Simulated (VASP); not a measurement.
# Ta2O5 (P2/m) in VASP: single point with HSE06

Aim: the single point of Ta2O5 with HSE06.

Program: VASP 6.6.1. These are calculated values, not measurements. Logs are shortened: lines on timing, memory, paths and dates and some standing lists are left out, and cuts for length are marked.

### Step 1. The cell of the first run

Symmetry: P2/m, No. 10, monoclinic system. The conventional cell has a = 3.784 Å, b = 3.805 Å, c = 6.770 Å, α = 90.00°, β = 105.35°, γ = 90.00°. Ta (site symmetry m) has 6 O at 1.90 to 2.20 Å within 2.5 Å. Within 2.5 Å of O (site symmetry m) lie 2 Ta at 1.90 Å. Within 2.9 Å of O (site symmetry m) lie 3 Ta at 1.95 to 2.20 Å and 8 O at 2.51 to 2.86 Å. O (site symmetry 2/m) has 2 Ta at 1.90 Å within 2.5 Å.

### Step 2. Single point, HSE06 (biaxial xy strain -1.5%)

File POSCAR:

```
Ta2O5
1.0
    3.7837868937      0.0000000000      0.0000000000
    0.0000000000      3.8047750138      0.0000000000
   -1.7916580123      0.0000000000      6.5289594201
Ta O
2 5
Direct
    0.6464567283      0.0000000000      0.7905432933
    0.3535432717      0.0000000000      0.2094567067
    0.6700713333      0.5000000000      0.7996270252
    0.3299286667      0.5000000000      0.2003729748
    0.1910457062      0.0000000000      0.8728085138
    0.8089542938      0.0000000000      0.1271914862
    0.5000000000      0.0000000000      0.5000000000
```

File INCAR.step1:

```
PREC = Accurate
ENCUT = 520
EDIFF = 1E-5
ISMEAR = 0
SIGMA = 0.01
LREAL = False
LASPH = True
NELM = 100
ALGO = Normal
ISIF = 2
LWAVE = True
LCHARG = False
NBANDS = 35
GGA = PE
KPAR = 2
```

File INCAR.step2:

```
PREC = Accurate
ENCUT = 520
EDIFF = 1E-6
ISMEAR = 0
SIGMA = 0.01
LREAL = False
LASPH = True
NELM = 100
ALGO = Normal
ISIF = 2
LWAVE = False
LCHARG = False
GGA = PE
LHFCALC = True
HFSCREEN = 0.2079
PRECFOCK = Fast
NBANDS = 35
ISTART = 1
KPAR = 2
```

File KPOINTS:

```
regular mesh
0
Gamma
  4 4 2
```

Potentials or basis: VASP PAW PBE potentials, release 64 (Ta_pv, O).

Started as:

```
cat potpaw_PBE.64/Ta_pv/POTCAR potpaw_PBE.64/O/POTCAR > POTCAR
cp INCAR.step1 INCAR
mpirun -np 2 vasp_std > vasp.out
cp INCAR.step2 INCAR
mpirun -np 2 vasp_std > vasp.out
```

OUTCAR:

```text
PREC = Accurate
   ENCUT = 520
   EDIFF = 1E-6
   ISMEAR = 0
   LREAL = False
   LASPH = True
   NELM = 100
   ISIF = 2
   GGA = PE
   LHFCALC = True
   HFSCREEN = 0.2079
   PRECFOCK = Fast
   ISTART = 1

 ion  position               nearest neighbor table
   1  0.646  0.000  0.791-   7 1.90   3 1.90   3 1.90   5 1.95   5 1.99   6 2.20   2 3.31   2 3.34

   2  0.354  0.000  0.209-   7 1.90   4 1.90   4 1.90   6 1.95   6 1.99   5 2.20   1 3.31   1 3.34

   3  0.670  0.500  0.800-   1 1.90   1 1.90
   4  0.330  0.500  0.200-   2 1.90   2 1.90
   5  0.191  0.000  0.873-   1 1.95   1 1.99   2 2.20
   6  0.809  0.000  0.127-   2 1.95   2 1.99   1 2.20
   7  0.500  0.000  0.500-   1 1.90   2 1.90

  LATTYP: Found a simple monoclinic cell.
 ALAT       =     3.7837868937
 B/A-ratio  =     1.0055468558
 C/A-ratio  =     1.7892996631
 COS(beta)  =    -0.2646338331

  Lattice vectors:

 A1 = (   3.7837868937,   0.0000000000,   0.0000000000)
 A2 = (   0.0000000000,   3.8047750138,   0.0000000000)
 A3 = (  -1.7916580123,   0.0000000000,   6.5289594201)

Analysis of symmetry for initial positions (statically):
=====================================================================
 Subroutine PRICEL returns:
 Original cell was already a primitive cell.

 Routine SETGRP: Setting up the symmetry group for a
 simple monoclinic supercell.

 Subroutine GETGRP returns: Found  4 space group operations
 (whereof  4 operations were pure point group operations)
 out of a pool of  4 trial point group operations.

The static configuration has the point symmetry C_2h.

Analysis of symmetry for dynamics (positions and initial velocities):
=====================================================================
 Subroutine PRICEL returns:
 Original cell was already a primitive cell.

 Routine SETGRP: Setting up the symmetry group for a
 simple monoclinic supercell.

 Subroutine GETGRP returns: Found  4 space group operations
 (whereof  4 operations were pure point group operations)
 out of a pool of  4 trial point group operations.

The dynamic configuration has the point symmetry C_2h.

 Subroutine INISYM returns: Found  4 space group operations
 (whereof  4 operations are pure point group operations),
 and found     1 'primitive' translations

----------------------------------------------------------------------------------------

                                     Primitive cell

  volume of cell :      93.9939

  direct lattice vectors                    reciprocal lattice vectors
     3.783786894  0.000000000  0.000000000     0.264285497  0.000000000  0.072524456
     0.000000000  3.804775014  0.000000000     0.000000000  0.262827630  0.000000000
    -1.791658012  0.000000000  6.528959420     0.000000000  0.000000000  0.153163764

  length of vectors
     3.783786894  3.804775014  6.770328614     0.274055871  0.262827630  0.153163764

  position of ions in fractional coordinates (direct lattice)
     0.646456728  0.000000000  0.790543293
     0.353543272  0.000000000  0.209456707
     0.670071333  0.500000000  0.799627025
     0.329928667  0.500000000  0.200372975
     0.191045706  0.000000000  0.872808514
     0.808954294  0.000000000  0.127191486
     0.500000000  0.000000000  0.500000000

  ion indices of the primitive-cell ions
   primitive index   ion index
                 1           1
                 2           2
                 3           3
                 4           4
                 5           5
                 6           6
                 7           7

----------------------------------------------------------------------------------------

 KPOINTS: regular mesh

Automatic generation of k-mesh.
 Grid dimensions read from file:
 generate k-points for:    4    4    2

 Generating k-lattice:

  Cartesian coordinates                     Fractional coordinates (reciprocal lattice)
     0.066071374  0.000000000  0.018131114     0.250000000  0.000000000  0.000000000
     0.000000000  0.065706908  0.000000000     0.000000000  0.250000000  0.000000000
     0.000000000  0.000000000  0.076581882     0.000000000  0.000000000  0.500000000

  Length of vectors
     0.068513968  0.065706908  0.076581882

  Shift w.r.t. Gamma in fractional coordinates (k-lattice)
     0.000000000  0.000000000  0.000000000

 Subroutine IBZKPT returns following result:
 ===========================================

 Found     18 irreducible k-points:

 Following reciprocal coordinates:
            Coordinates               Weight
  0.000000  0.000000  0.000000      1.000000
  0.250000  0.000000  0.000000      2.000000
  0.500000  0.000000  0.000000      1.000000
  0.000000  0.250000  0.000000      2.000000
  0.250000  0.250000  0.000000      4.000000
  0.500000  0.250000  0.000000      2.000000
[... 10 lines left out ...]
  0.250000  0.500000  0.500000      2.000000
  0.500000  0.500000  0.500000      1.000000
   k-points           NKPTS =     18   k-points in BZ     NKDIM =     32   number of bands    NBANDS=     35
   number of dos      NEDOS =    301   number of ions     NIONS =      7
   total plane-waves  NPLWV =  39200
   dimension x,y,z NGX =    28 NGY =   28 NGZ =   50
   dimension x,y,z NGXF=    56 NGYF=   56 NGZF=  100
   ions per type =               2   5
   NGX,Y,Z   is equivalent  to a cutoff of  12.30, 12.23, 12.28 a.u.
   NGXF,Y,Z  is equivalent  to a cutoff of  24.60, 24.47, 24.56 a.u.
 SYSTEM =  unknown system
   PREC   = accura    normal or accurate (medium, high low for compatibility)
   ISTART =      1    job   : 0-new  1-cont  2-samecut
   ICHARG =      0    charge: 1-file 2-atom 10-const
   ISPIN  =      1    spin polarized calculation?
   LNONCOLLINEAR =      F non collinear calculations
   LSORBIT =      F    spin-orbit coupling
   LASPH  =      T    aspherical Exc in radial PAW
   ENCUT  =  520.0 eV  38.22 Ry    6.18 a.u.   7.04  7.07 12.59*2*pi/ulx,y,z
   NELM   =    100;   NELMIN=  2; NELMDL=  0     # of ELM steps
   EDIFF  = 0.1E-05   stopping-criterion for ELM
   LREAL  =      F    real-space projection
   EDIFFG = 0.1E-04   stopping-criterion for IOM
   NSW    =      0    number of steps for IOM
   IBRION =     -1    ionic relax: 0-MD 1-quasi-New 2-CG
   NFREE  =      0    steps in history (QN), initial steepest desc. (CG)
   ISIF   =      2    stress and relaxation
   ISYM   =      3    0-nonsym 1-usesym 2-fastsym
   POTIM  = 0.5000    time-step for ionic-motion
   TEBEG  =    0.0;   TEEND  =   0.0 temperature during run
   PSTRESS=    0.0 pullay stress
   NELECT =      52.0000    total number of electrons
   NUPDOWN=      -1.0000    fix difference up-down
   EMIN   =  10.00;   EMAX   =-10.00  energy-range for DOS
   EFERMI =   0.00;   METHOD = LEGACY
   ISMEAR =     0;   SIGMA  =   0.01  broadening in eV -4-tet -1-fermi 0-gaus
   EFERMI_NEDOS =   21; number of points for ismear=-14 and -15
   IALGO  =     38    algorithm
   IMIX   =      1    mixing-type and parameters
     AMIX     =   0.40;   BMIX     =  1.00
     AMIX_MAG =   1.60;   BMIX_MAG =  1.00
  volume/ion in A,a.u.               =      13.43        90.61
  Fermi-wavevector in a.u.,A,eV,Ry     =   1.343928  2.539656 24.574068  1.806143
  Thomas-Fermi vector in A             =   2.471963
   LORBIT       =      0    0 simple, 1 ext, 2 COOP (PROOUT), +10 PAW based schemes
   GGA     = PE    functional components
   LHFCALC =     T    Hartree Fock is set to
   PRECFOCK=fast      Normal, Fast or Accurate (Low or Medium for compatibility)
   ENCUT4O =  -1.0   cutoff for four orbital integrals eV
   NKREDX  =     1    reduce k-point grid by
   NKREDY  =     1    reduce k-point grid by
   NKREDZ  =     1    reduce k-point grid by
   AEXX    =    0.2500 exact exchange contribution
   HFSCREEN=    0.2079 screening length (either q_TF or 0.3 A-1)
   HFSCREENC=   0.2079 screening length for correlation (either q_TF or 0.3 A-1)
   ENCUTFOCK=  -1.0 apply spherical cutoff to Coloumb kernel
   IVDW    =     0    specifies the selected vdW correction
   LEPSILON=     F    determine dielectric tensor
   LRPA    =     F    only Hartree local field effects (RPA)
 non-spin polarized calculation
 Gauss-broadening in eV      SIGMA  =   0.01
  energy-cutoff  :      520.00
  volume of cell :       93.99
 maximum number of plane-waves:      2556
  NGX = 16; NGY = 16; NGZ = 28

 number of electron      51.9999988 magnetization

 Free energy of the ion-electron system (eV)
  ---------------------------------------------------
  ext. energy  EPLUGINS =         0.00000000
  ---------------------------------------------------
  free energy    TOTEN  =       -82.54802643 eV

  energy without entropy =      -82.54802643  energy(sigma->0) =      -82.54802643

 E-fermi :   0.2228     XC(G=0):  -8.2754

 val. band max:        0.1568636466   @ k =   0.5000   0.5000   0.5000
 cond. band min:       3.9377320924   @ k =   0.0000   0.0000   0.5000
 fundamental gap:      3.7808684458
 Fermi energy:         0.2227844551

 k-point     1 :       0.0000    0.0000    0.0000
  band No.  band energies     occupation
      1     -36.2890      2.00000
      2     -36.0695      2.00000
      3     -36.0050      2.00000
      4     -35.9784      2.00000
      5     -35.9323      2.00000
      6     -35.9048      2.00000
[... 27 lines left out ...]
     34       9.4413      0.00000
     35       9.6216      0.00000

 k-point     2 :       0.2500    0.0000    0.0000
  band No.  band energies     occupation
      1     -36.2841      2.00000
      2     -36.1645      2.00000
      3     -36.0626      2.00000
      4     -35.9914      2.00000
      5     -35.9243      2.00000
      6     -35.9042      2.00000
[... 27 lines left out ...]
     34       9.1281      0.00000
     35      10.1723      0.00000
[... 568 lines left out ...]
     34      10.5413      0.00000
     35      11.0522      0.00000

 k-point    18 :       0.5000    0.5000    0.5000
  band No.  band energies     occupation
      1     -36.2641      2.00000
      2     -36.2600      2.00000
      3     -36.0916      2.00000
      4     -36.0873      2.00000
      5     -36.0816      2.00000
      6     -36.0075      2.00000
[... 27 lines left out ...]
     34      10.1690      0.00000
     35      10.9925      0.00000

------------------------ aborting loop because EDIFF is reached ----------------------------------------

  FORCE on cell =-STRESS in cart. coord.  units (eV):
  Direction    XX          YY          ZZ          XY          YZ          ZX
  --------------------------------------------------------------------------------------
  -------------------------------------------------------------------------------------
  Total        3.7633407      5.7509275      1.3020130      0.0000000      0.0000000      0.0779261
  in kB       64.1482037     98.0277101     22.1935247      0.0000000      0.0000000      1.3282938
  external PRESSURE =      61.4564795 kB  Pullay stress =       0.0000000 kB

 VOLUME and BASIS-vectors are now :
 -----------------------------------------------------------------------------
  energy-cutoff  :      520.00
  volume of cell :       93.99
      direct lattice vectors                 reciprocal lattice vectors
     3.783786894  0.000000000  0.000000000     0.264285497  0.000000000  0.072524456
     0.000000000  3.804775014  0.000000000     0.000000000  0.262827630  0.000000000
    -1.791658012  0.000000000  6.528959420     0.000000000  0.000000000  0.153163764

 POSITION                                       TOTAL-FORCE (eV/Angst)
 -----------------------------------------------------------------------------------
      1.02967      0.00000      5.16143        -0.018949      0.000000     -0.165031
      0.96246      0.00000      1.36753         0.018949      0.000000      0.165031
      1.10275      1.90239      5.22073         0.026056      0.000000     -0.020004
      0.88938      1.90239      1.30823        -0.026056     -0.000000      0.020004
     -0.84090      0.00000      5.69853        -0.002446      0.000000     -0.032117
      2.83303      0.00000      0.83043         0.002446      0.000000      0.032117
      0.99606      0.00000      3.26448        -0.000000      0.000000      0.000000
 -----------------------------------------------------------------------------------
    total drift:                                0.000000     -0.000001     -0.000001

  FREE ENERGIE OF THE ION-ELECTRON SYSTEM (eV)
  ---------------------------------------------------
  free  energy   TOTEN  =       -82.5480264254 eV

  energy  without entropy=      -82.5480264254  energy(sigma->0) =      -82.54802643
```

It took 13 min on 2 MPI ranks of Intel Xeon Platinum 8375C at 2.90GHz (Ice Lake), shared host; peak memory 0.34 GiB.

Results:

| Item | Value |
| --- | --- |
| Free energy | -82.5480 eV |
| Pressure | 6.1 GPa |
| Largest force | 0.166 eV/Å |
| Band gap on the k mesh | 3.78 eV (least direct gap 4.47 eV) |

Forces on the atoms (eV/Å):
```
Ta  -0.019  0.000 -0.165
Ta   0.019  0.000  0.165
O    0.026  0.000 -0.020
O   -0.026  0.000  0.020
O   -0.002  0.000 -0.032
O    0.002  0.000  0.032
O    0.000  0.000  0.000
```

Caveat: the k points lie up to 0.48 Å⁻¹ apart; the cell differs from its parent crystal (biaxial xy strain -1.5%); the PAW data sets were made with another functional, which shifts forces and pressure a little; spin-orbit coupling is left out, which moves the levels of the heavy elements. A k mesh can miss the band edges.
